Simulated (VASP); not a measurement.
# A slab model of a few sheets of TiTe2

How does a few sheets of TiTe2 behave as a surface?

Program: VASP 6.6.1. Level of theory: LDA, no spin polarisation; plane waves and PAW (Te, Ti). Results are calculated unless marked as measured.

Most raw output is cut from this account.

## (1) Set-up

The cell holds 6 atoms: 4 Te and 2 Ti. Its edges and angles: a = 3.777 Å, b = 3.777 Å, c = 24.913 Å, α = 90.0°, β = 90.0°, γ = 120.0°. It derives from TiTe2. A few sheets cut from a layered arrangement of the crystal. Vacuum lies along c.

Coordinates:

```xyz
6
Lattice="3.7770 0.0000 0.0000 -1.8885 3.2710 0.0000 0.0000 0.0000 24.9133" Properties=species:S:1:pos:R:3
Te    1.8885    1.0903   17.4133
Te    0.0000    2.1807   13.9980
Te    1.8885    1.0903   10.9153
Te    0.0000    2.1807    7.5000
Ti    0.0000    0.0000   15.7057
Ti    0.0000    0.0000    9.2077
```

## (2) Surface relaxation

All atoms relax at the fixed cell.

Contents of INCAR:

```
SYSTEM = TiTe2
PREC = Normal
ENCUT = 300
EDIFF = 1E-05
NELM = 120
ISMEAR = 0
SIGMA = 0.05
LREAL = .FALSE.
ALGO = Fast
GGA = CA
NBANDS = 22
LASPH = .TRUE.
LORBIT = 11
LWAVE = .FALSE.
LCHARG = .FALSE.
KPAR = 2
IBRION = 2
NSW = 40
ISIF = 2
EDIFFG = -0.03
POTIM = 0.4
MAXMIX = 40
IDIPOL = 3
LDIPOL = .TRUE.
DIPOL = 0.5 0.5 0.5
```

Contents of POSCAR:

```
TiTe2
1.0
    3.7770000000      0.0000000000      0.0000000000
   -1.8885000000      3.2709779500      0.0000000000
    0.0000000000      0.0000000000     24.9133488000
Te Ti
4 2
Direct
    0.6666666670      0.3333333330      0.6989565690
    0.3333333330      0.6666666670      0.5618674600
    0.6666666670      0.3333333330      0.4381325400
    0.3333333330      0.6666666670      0.3010434310
    0.0000000000      0.0000000000      0.6304120140
    0.0000000000      0.0000000000      0.3695879860
```

Contents of KPOINTS:

```
Automatic mesh
0
Gamma
9 9 1
0 0 0
```

The projector-augmented-wave data sets are Te and Ti (LDA family, release 64).

On the command line:

```console
> mpirun -np 2 vasp_std
```

The job ended after 43 s (2 MPI ranks of Intel Xeon 6975P-C (Granite Rapids), shared host; peak memory 0.34 GiB; 85 s of CPU time).

This run has no spin polarisation, so a moment on Ti, if there is one, isn't seen. The data set Ti keeps the semicore shell frozen, which is cheaper and a little less accurate. The run keeps the 12 symmetry operations of its start, so it cannot find a distortion of lower symmetry.

Step by step:

```tsv
step	energy less that of the first step (eV)	largest force (eV/Å)
1	0.0000	0.3339
2	-0.0149	0.2433
3	-0.0274	0.0949
4	-0.0288	0.0653
5	-0.0295	0.1118
6	-0.0307	0.1103
7	-0.0343	0.1056
8	-0.0406	0.0925
9	-0.0497	0.0632
10	-0.0433	0.1276
11	-0.0518	0.0439
12	-0.0520	0.0407
13	-0.0497	0.1487
14	-0.0522	0.0084
```

The atoms that moved most (Å):

```tsv
atom	dx	dy	dz	length
Te1	0.000	0.000	-0.185	0.185
Te4	0.000	0.000	0.185	0.185
Ti5	0.000	0.000	-0.152	0.152
Ti6	0.000	0.000	0.152	0.152
Te3	0.000	0.000	0.092	0.092
Te2	0.000	0.000	-0.092	0.092
```

The relaxed structure:

```xyz
6
Lattice="3.7770 0.0000 0.0000 -1.8885 3.2710 0.0000 0.0000 0.0000 24.9133" Properties=species:S:1:pos:R:3
Te    1.8885    1.0903   17.2279
Te    0.0000    2.1807   13.9057
Te    1.8885    1.0903   11.0077
Te    0.0000    2.1807    7.6855
Ti    0.0000    0.0000   15.5538
Ti    0.0000    0.0000    9.3596
```

Numbers from this step:

| Quantity | Value |
| --- | --- |
| electronic cycles | 125 |
| electrons | 32 |
| free energy (TOTEN) | -36.19 eV |
| energy at zero smearing | -36.19 eV |
| Fermi energy | 0.2975 eV |
| labelled metallic, from the levels on this mesh | yes |
| dipole moment | 0, 0, 0 e·Å |

The run ended after 14 ionic steps, 0.052 eV below its first step, once the forces on the free atoms met EDIFFG = -0.03.

Only the dipole across the slab is computed (IDIPOL = 3); zeros along the plane are no results.

## (3) Potential and states of the slab

A static run writes the electrostatic potential without exchange and correlation (LVHAR), which is flat in the vacuum and gives the level to count from. The dipole correction cancels the field that unlike faces would set up across the vacuum.

Contents of INCAR:

```
SYSTEM = TiTe2
PREC = Normal
ENCUT = 300
EDIFF = 1E-06
NELM = 120
ISMEAR = 0
SIGMA = 0.05
LREAL = .FALSE.
ALGO = Fast
GGA = CA
NBANDS = 32
LASPH = .TRUE.
LORBIT = 11
LWAVE = .TRUE.
LCHARG = .TRUE.
IDIPOL = 3
LDIPOL = .TRUE.
DIPOL = 0.5 0.5 0.5
LVHAR = .TRUE.
LVACPOTAV = .TRUE.
LELF = .TRUE.
NEDOS = 1500
```

Contents of POSCAR:

```
TiTe2
1.0
    3.7770000000      0.0000000000      0.0000000000
   -1.8885000000      3.2709779500      0.0000000000
    0.0000000000      0.0000000000     24.9133488000
Te Ti
4 2
Direct
    0.6666666670      0.3333333330      0.6915118156
    0.3333333330      0.6666666670      0.5581610726
    0.6666666670      0.3333333330      0.4418389274
    0.3333333330      0.6666666670      0.3084881844
    0.0000000000      0.0000000000      0.6243157997
    0.0000000000      0.0000000000      0.3756842003
```

KPOINTS is that of step 2.

Contents of KPOINTS_OPT:

```
Line mode
14
Line-mode
Reciprocal
  0.00000000   0.00000000   0.00000000 GAMMA
  0.50000000   0.00000000   0.00000000 M

  0.50000000   0.00000000   0.00000000 M
  0.33333333   0.33333333   0.00000000 K

  0.33333333   0.33333333   0.00000000 K
  0.00000000   0.00000000   0.00000000 GAMMA
```

On the command line:

```console
> mpirun -np 2 vasp_std
```

It took 23 s on 2 MPI ranks; peak memory 0.33 GiB; 45 s of CPU time.

Numbers from this step:

```
electronic cycles                          : 24
Fermi energy                               : 0.2995 eV
DOS at the Fermi level                     : 3.041 states/eV/cell
vacuum levels                              : 5.578, 5.578 eV
work functions of the upper and lower face : 5.279, 5.279 eV
```

Electronic bands along the path, in eV, zero at the Fermi level; # counts the bands kept:

```tsv
point	#9	#10	#11	#12	#13	#14	#15	#16
Γ	0.36	0.36	0.37	0.37	0.54	0.91	0.91	1.14
0.46 of the way	-1.05	-0.62	-0.45	-0.32	0.21	0.35	1.23	1.30
M	-1.77	-1.15	-0.94	-0.63	-0.11	0.06	1.10	1.10
0.54 of the way	-1.99	-1.91	-1.65	-1.41	0.56	0.76	1.17	1.19
K	-2.06	-2.06	-1.64	-1.64	0.90	0.90	1.10	1.10
0.46 of the way	-1.57	-1.52	-1.01	-0.74	0.51	0.61	1.10	1.30
Γ	0.36	0.36	0.37	0.37	0.54	0.91	0.91	1.14
```

Of the projections kept (Te, Ti), the largest for each band there; the rest of the weight can lie on other orbitals:

```tsv
point	#9	#10	#11	#12	#13	#14	#15	#16
Γ	Ti 0.97	Ti 0.97	Ti 0.98	Ti 0.98	Ti 0.93	Te 0.91	Te 0.91	Te 0.90
M	Ti 0.60	Te 0.75	Te 0.76	Te 0.78	Ti 0.89	Ti 0.83	Ti 1.00	Ti 1.00
K	Te 0.59	Te 0.59	Te 0.54	Te 0.54	Ti 0.97	Ti 0.97	Ti 0.93	Ti 0.93
Γ	Ti 0.97	Ti 0.97	Ti 0.98	Ti 0.98	Ti 0.93	Te 0.91	Te 0.91	Te 0.90
```

The density of states has structure finer than the step of the table below, so its rows give means over 1 eV, whole bins alone (the curve runs from -12.0 to 7.92 eV). Peaks (eV: height): total -10.4: 12.5, -1.7: 13.5, 1.3: 23.3, 3.3: 10.5; Te s -11.5: 2.09, -11.0: 3.48, -10.7: 6.88, -10.4: 8.56; Te p -2.4: 3.27, -2.2: 3.16, -1.7: 4.34, -1.1: 3.13; Te d 5.0: 0.709, 5.5: 0.939, 6.2: 0.967, 6.5: 0.899; Ti s -4.4: 0.766, 5.0: 0.643, 5.3: 0.614, 5.5: 0.611.

Means over bins of 0.072 eV. The density of states by energy, zero at the Fermi level; means over each step; values in states/eV/cell:

```tsv
energy (eV)	total	Te s	Te p	Te d	Ti s	Ti p	Ti d
-11	4.12	2.68	0.0258	0.00111	0.0838	0.0919	0.0687
-10	2.83	1.95	0.0120	6.0e-4	0.0115	0.0556	0.0988
-9	0	0	0	0	0	0	0
-8	0	0	0	0	0	0	0
-7	0	0	0	0	0	0	0
-6	0	0	0	0	0	0	0
-5	0.969	0.0118	0.299	0.00234	0.103	0.0132	0.0667
-4	4.80	0.0933	1.54	0.0167	0.287	0.204	0.379
-3	3.87	0.0792	1.26	0.0242	0.139	0.193	0.529
-2	8.26	0.0678	2.73	0.0615	0.0694	0.283	2.32
-1	4.97	0.0588	1.86	0.0372	0.0371	0.315	0.956
0	3.33	0.0228	0.490	0.0501	0.0316	0.0655	1.95
1	8.82	0.0314	0.858	0.0573	0.0765	0.137	6.52
2	2.92	0.0505	0.356	0.0609	0.0171	0.0467	1.82
3	6.00	0.0870	1.11	0.140	0.0533	0.0778	3.20
4	0.249	0.00689	0.0435	0.0156	0.0170	0.00848	0.0588
5	3.50	0.105	0.160	0.297	0.328	0.227	0.158
6	5.50	0.152	0.272	0.575	0.235	0.561	0.291
7	2.89	0.0723	0.191	0.318	0.129	0.382	0.107
```

Zero at the Fermi level. Planar average of the electrostatic potential against height:

height (Å), planar average of the electrostatic potential (eV) and a bar from the least value:
```
        0        5.3 ##############################
        1        5.3 ##############################
        2        5.3 ##############################
        3        5.3 ##############################
        4        5.3 ##############################
        5        5.2 ##############################
        6        4.8 #############################
        7       -4.1 ################
        8      -13.2 ###
        9       -2.3 ###################
       10       -2.8 ##################
       11      -15.5 
       12        1.4 ########################
       13        0.1 #######################
       14      -15.4 
       15       -2.5 ###################
       16       -2.3 ###################
       17      -14.2 ##
       18       -2.1 ###################
       19        4.9 #############################
       20        5.3 ##############################
       21        5.3 ##############################
       22        5.3 ##############################
       23        5.3 ##############################
       24        5.3 ##############################
```

Density of states in the PAW spheres, an atom over height of the layer and energy from the Fermi level.

Values in states/eV, 22 rows by 6 columns, each cell a mean:
```
0.13 2.19 0.16 0.16 2.19 0.13
0.15 0.84 0.15 0.15 0.84 0.15
0.21 0.37 0.19 0.19 0.37 0.21
0.38 0.47 0.32 0.32 0.47 0.38
0.64 0.79 0.59 0.59 0.79 0.64
0.81 1.37 0.64 0.64 1.37 0.81
0.73 1.40 0.72 0.72 1.40 0.73
0.55 0.93 0.61 0.61 0.93 0.55
0.36 0.45 0.32 0.32 0.45 0.36
0.39 0.45 0.32 0.32 0.45 0.39
0.51 0.47 0.35 0.35 0.47 0.51
0.37 0.36 0.34 0.34 0.36 0.37
0.19 0.39 0.54 0.54 0.39 0.19
0.10 0.24 0.32 0.32 0.24 0.10
0.03 0.07 0.09 0.09 0.07 0.03
0.00 0.00 0.00 0.00 0.00 0.00
0.00 0.00 0.00 0.00 0.00 0.00
0.00 0.00 0.00 0.00 0.00 0.00
0.00 0.00 0.00 0.00 0.00 0.00
0.00 0.00 0.00 0.00 0.00 0.00
0.00 0.00 0.00 0.00 0.00 0.00
0.00 0.00 0.00 0.00 0.00 0.00
```
Columns: height of the layer (Å) from 7.7 to 17.2 (not evenly spaced); rows upwards: energy from the Fermi level (eV) from -7.9 to 0.5.

ELF in the ca plane at fractional y = 0.000, with atoms of Ti within 0.2 Å of it. It is the smooth field of the valence electrons, not physical close to the nuclei.

Values, 6 rows by 16 columns, each cell a mean:
```
0.00 0.00 0.00 0.00 0.00 0.02 0.12 0.26 0.08 0.05 0.25 0.12 0.06 0.25 0.12 0.03
0.00 0.00 0.00 0.00 0.01 0.13 0.48 0.66 0.33 0.27 0.65 0.39 0.23 0.64 0.45 0.18
0.00 0.00 0.00 0.00 0.03 0.33 0.75 0.78 0.52 0.47 0.78 0.59 0.39 0.79 0.63 0.38
0.00 0.00 0.00 0.01 0.03 0.27 0.69 0.76 0.47 0.42 0.76 0.55 0.35 0.76 0.59 0.32
0.00 0.00 0.00 0.05 0.01 0.07 0.32 0.52 0.23 0.18 0.51 0.27 0.15 0.50 0.32 0.11
0.00 0.00 0.00 0.00 0.00 0.01 0.07 0.16 0.03 0.02 0.14 0.07 0.03 0.15 0.05 0.01
```
Columns run along c (16.0 Å, from fractional 0.02 to 0.66 of the cell), rows up along a (3.8 Å). Atoms in or near the plane, at fractional coordinates: Ti at (0.62, 0.00), Ti at (0.38, 0.00).

Valence density in the ca plane at fractional y = 0.000, with atoms of Ti within 0.2 Å of it. It is the smooth field of the valence electrons, not physical close to the nuclei.

Ten even steps from '0' (0.0 e/Å³) to '9' (1.1 e/Å³), each cell a mean:
```
00000000000000000000011488411000000000114785
00000000000000000001111233311110000011112333
00000000000000000011222111122211000112221111
00000000000000000012222111122321101122221111
00000000000000000123332111123332101223321111
00000000000000000112332111123321101123321111
00000000000000000012222111122221000122221111
00000000000000000001112222221110000011122222
00000000000000000000111466411100000001113564
00000000000000000000011599511000000000114995
```
Columns run along c (16.0 Å, from fractional 0.02 to 0.66 of the cell), rows up along a (3.8 Å). Atoms in or near the plane, at fractional coordinates: Ti at (0.62, 0.00), Ti at (0.38, 0.00).

Electrostatic potential energy in the ca plane at fractional y = 0.000, with atoms of Ti within 0.2 Å of it. With pseudopotentials it is smooth inside the atoms' cores, unlike the true potential.

Values in eV, 6 rows by 16 columns, each cell a mean:
```
  6   6   6   6   6   5   5   2  -9 -11   0   4   5   3  -7 -11
  6   6   6   6   6   5   3   0  -3  -4   0   2   4   0  -2  -5
  6   6   6   6   6   5   1  -4   1   1  -4   0   2  -4   0   2
  6   6   6   6   6   5   2  -3   0   1  -3   0   3  -3   0   1
  6   6   6   6   6   5   4   1  -5  -7   0   3   4   2  -4  -8
  6   6   6   6   6   5   5   2 -10 -11   0   4   5   3  -8 -12
```
Columns run along c (16.0 Å, from fractional 0.02 to 0.66 of the cell; values clipped at the 3rd and 97th percentile), rows up along a (3.8 Å). Atoms in or near the plane, at fractional coordinates: Ti at (0.62, 0.00), Ti at (0.38, 0.00).

The density of states holds every band computed, so its fall toward the upper end of the range is no gap.

The map of layer states is cut here 0.5 eV above the Fermi level, so it leaves out the states above that.

The vacuum level lies 5.28 eV above the Fermi level at the upper face; both faces agree, as the slab has next to no dipole.

The program found no field-free point at its default tolerance, but its printed level agrees with the flat part of the planar average.

On this mesh the fine structure of the density of states is sampling noise, and high empty states may be cut by the number of bands.

## (4) Tunnelling image, filled states within 1 eV

A partial density over this window, at constant height above the top atom, is the Tersoff-Hamann picture of a tunnelling image.

Contents of INCAR:

```
SYSTEM = TiTe2
PREC = Normal
ENCUT = 300
EDIFF = 1E-05
NELM = 120
ISMEAR = 0
SIGMA = 0.05
LREAL = .FALSE.
ALGO = Fast
GGA = CA
NBANDS = 32
LASPH = .TRUE.
LWAVE = .FALSE.
LCHARG = .FALSE.
ISTART = 1
LPARD = .TRUE.
NBMOD = -3
EINT = -1 0
LSEPB = .FALSE.
LSEPK = .FALSE.
```

POSCAR is that of step 3.

KPOINTS is that of step 3.

The run starts from files that an earlier step left in the folder.

On the command line:

```console
> mpirun -np 2 vasp_std
```

Run time: 1 s. Hardware: 2 MPI ranks.

Local density of states in the window along a and b. Constant height, 2.5 Å above the top atom.

Ten even steps from '_' (0.23 × 1e-3 e/Å³) to '@' (1.12 × 1e-3 e/Å³), each cell a mean:
```
____________........::::::::--------::::::::......______________
____________..........::::::::::::::::..........________________
____________................................____________________
____________................................____________________
..............________________________..........................
::............______________________............::::::::::::::::
::::::........__________________........::::::::--------------::
--::::::......________________......::::::------============----
----::::......____________......::::------====++++++++++++======
----::::......__________......::::--====++++**************++++==
----::::......______......::::----==++++****############****++==
----::::......____......::::--====++**####%%%%%%%%%%%%##****++==
--::::................::::--==++++**##%%%%@@@@@@@@%%%%##****++==
--::::..............::::--==++++**##%%@@@@@@@@@@@@%%%%##**++====
::::......__........::----==++**##%%%%@@@@@@@@@@@@%%##****++==--
::......____......::::--==++**####%%@@@@@@@@@@@@%%##****++==--::
....________......::----==++**####%%%%@@@@@@%%%%##**++++==--::::
..__________......::--====++**####%%%%%%%%%%####**++====--::::..
____________....::::--====++******########****++++==----::....__
____________....::::----==++++++********++++++==----::::....____
____________......::::----====++++++++======----::::....________
____________......::::------==========------::::......__________
```
Columns: along a (fractional) from 0 to 0.969; rows upwards: along b (fractional) from 0 to 0.969.

Partial charge density in the ca plane at fractional y = 0.000, with atoms of Ti within 0.2 Å of it. It is the smooth field of the valence electrons, not physical close to the nuclei.

Ten even steps from '0' (0.00 Å⁻³) to '9' (0.20 Å⁻³), each cell a mean:
```
00000000000000000000001478510000000000014874
00000000000000000000011233210000000000012332
00000000000000000000111100110000000000001101
00000000000000000001111000011110000001110000
00000000000000000011111000011110000011110000
00000000000000000001111000011110000011110000
00000000000000000000111000011100000000110000
00000000000000000000011111110000000000001111
00000000000000000000001355310000000000013553
00000000000000000000001499510000000000015995
```
Columns run along c (16.0 Å, from fractional 0.02 to 0.66 of the cell), rows up along a (3.8 Å). Atoms in or near the plane, at fractional coordinates: Ti at (0.62, 0.00), Ti at (0.38, 0.00).

Shared out to the nearest atoms, the partial charge density (by size) has 65 % on Te; its largest share on one atom is 18 % (Te4), and it takes 5 of the 6 atoms to pass 80 %.

Between its 5th and 95th percentile the partial density varies by a factor of 3.7, which sets the contrast of the image.

## (5) Tunnelling image, empty states within 1 eV

Changes to INCAR since step 4:

```diff
@@ -17,3 +17,3 @@
 NBMOD = -3
-EINT = -1 0
+EINT = 0 1
 LSEPB = .FALSE.
```

POSCAR is that of step 4.

KPOINTS is that of step 4.

The WAVECAR or CHGCAR of an earlier step is read.

On the command line:

```console
> mpirun -np 2 vasp_std
```

It took 1.2 s on 2 MPI ranks; 1.2 s of CPU time.

Local density of states in the window along a and b. Constant height, 2.5 Å above the top atom.

Ten even steps from '0' (0.87 × 1e-4 e/Å³) to '9' (6.95 × 1e-4 e/Å³), each cell a mean:
```
00000011122233333333222111000000
00000011122222222222211110000000
00000111112222222221111100000000
01111111111111111111111111000000
11111111111111111111111111111111
22111111111111111111112222222222
22222111111111111122222233333332
33222211111111112222333444444433
33322211111111222333444555555444
43322211111112223344556666666554
43322211111122334455667777776654
43322111111223345567788888877654
43221111112233455678899998877654
32211111122334566789999998876554
22111111122344567889999998766543
21111111122345677899999987665432
11100011123345677889998876554322
10000011223445677888887765443221
00000011223445667777766554332110
00000011223345566666655443221100
00000011123344455555443322110000
00000011122334444444333221100000
```
Columns: along a (fractional) from 0 to 0.969; rows upwards: along b (fractional) from 0 to 0.969.

Partial charge density in the ca plane at fractional y = 0.000, with atoms of Ti within 0.2 Å of it. It is the smooth field of the valence electrons, not physical close to the nuclei.

Ten steps, logarithmic in the rise over the least value, from '0' (0.00 Å⁻³) to '9' (0.85 Å⁻³), each cell a mean:
```
00000000000000000001246899864310000012468998
00000000000000000001234677643210000012346776
00000000000000000001123344332110000011233443
00000000000000000011112222221111101111122222
00000000000000000111111122211111111111112221
00000000000000000111111222221111111111112222
00000000000000000001122333322111000111223333
00000000000000000001123466433210000012234665
00000000000000000001235788754210000012457887
00000000000000000001247999974310000012479999
```
Columns run along c (16.0 Å, from fractional 0.02 to 0.66 of the cell), rows up along a (3.8 Å). Atoms in or near the plane, at fractional coordinates: Ti at (0.62, 0.00), Ti at (0.38, 0.00).

Shared out to the nearest atoms, the partial charge density (by size) has 77 % on Ti; its largest share on one atom is 39 % (Ti6), and it takes 3 of the 6 atoms to pass 80 %.

Between its 5th and 95th percentile the partial density varies by a factor of 5.3, which sets the contrast of the image.

## (6) Derived quantities

This step: slab, LDA; plane waves and PAW (VASP 6.6.1).

No new run; the numbers come from the runs before.

## (7) Slab, other settings: ISMEAR = -5 and SIGMA = 0.1

This step: LDA, no spin polarisation; plane waves and PAW (Te, Ti) (VASP 6.6.1).

The run is repeated with some settings moved, to see what they change.

Contents of INCAR:

```
SYSTEM = TiTe2
PREC = Normal
ENCUT = 300
EDIFF = 1E-06
NELM = 120
ISMEAR = -5
SIGMA = 0.1
LREAL = .FALSE.
ALGO = Fast
GGA = CA
NBANDS = 22
LASPH = .TRUE.
LORBIT = 11
LWAVE = .FALSE.
LCHARG = .FALSE.
KPAR = 2
IDIPOL = 3
LDIPOL = .TRUE.
DIPOL = 0.5 0.5 0.5
LVHAR = .TRUE.
LVACPOTAV = .TRUE.
```

POSCAR is that of step 5.

KPOINTS is that of step 5.

On the command line:

```console
> mpirun -np 2 vasp_std
```

The job ended after 8.8 s (2 MPI ranks; peak memory 0.31 GiB; 17 s of CPU time).

With tetrahedra SIGMA is not used.

Numbers from this step:

```
electronic cycles                          : 26
Fermi energy                               : 0.3651 eV
vacuum levels                              : 5.571, 5.571 eV
work functions of the upper and lower face : 5.206, 5.206 eV
```

Force by atom:

```tsv
atom	x (eV/Å)	y (eV/Å)	z (eV/Å)	size
Te1	0.0000	0.0000	-0.0500	0.0500
Te2	0.0000	0.0000	0.0316	0.0316
Te3	0.0000	0.0000	-0.0316	0.0316
Te4	0.0000	0.0000	0.0500	0.0500
Ti5	0.0000	0.0000	0.0204	0.0204
Ti6	0.0000	0.0000	-0.0204	0.0204
```

Settings moved on purpose: ISMEAR = -5 and SIGMA = 0.1.

Against the run that it repeats, NBANDS also differs.

Side by side:

```tsv
quantity	this run	the run it repeats	difference
energy at zero smearing (eV)	-36.194	-36.192	-0.00170
free energy (TOTEN) (eV)	-36.194	-36.194	3.1e-4
Fermi energy (eV)	0.3651	0.2995	0.0656
electronic cycles	26	24	2
```

The total energy moves by -0.3 meV an atom.

## (8) Outcome

```
work function of the slab : 5.28 eV
```

In words: The work function is 5.28 eV at both faces. The atom that ends on top (Te) moved inwards by 0.19 Å, counted from the mean of all atoms. Spin-orbit coupling is left out, which matters for the heavy elements here. The cell in the plane was kept as given and was not relaxed here.

[Lines on the potential files, build, host, timing and source positions are cut from VASP's logs without a mark.]

[Logs are printed without paths, hosts, clocks, repeated set-up lines and the standing remarks that a program may print on its own settings, such as how far it seeks lower states.]

[Hosts, paths, dates, database ids (printed as entryN), source tags and the programs' standing remarks are cut or masked in the printed files.]

[In band tables of VASP the shares of atoms and orbitals are scaled to a sum of 1 inside the atoms' spheres.]

[Runs that stopped without an error message from VASP are left out.]
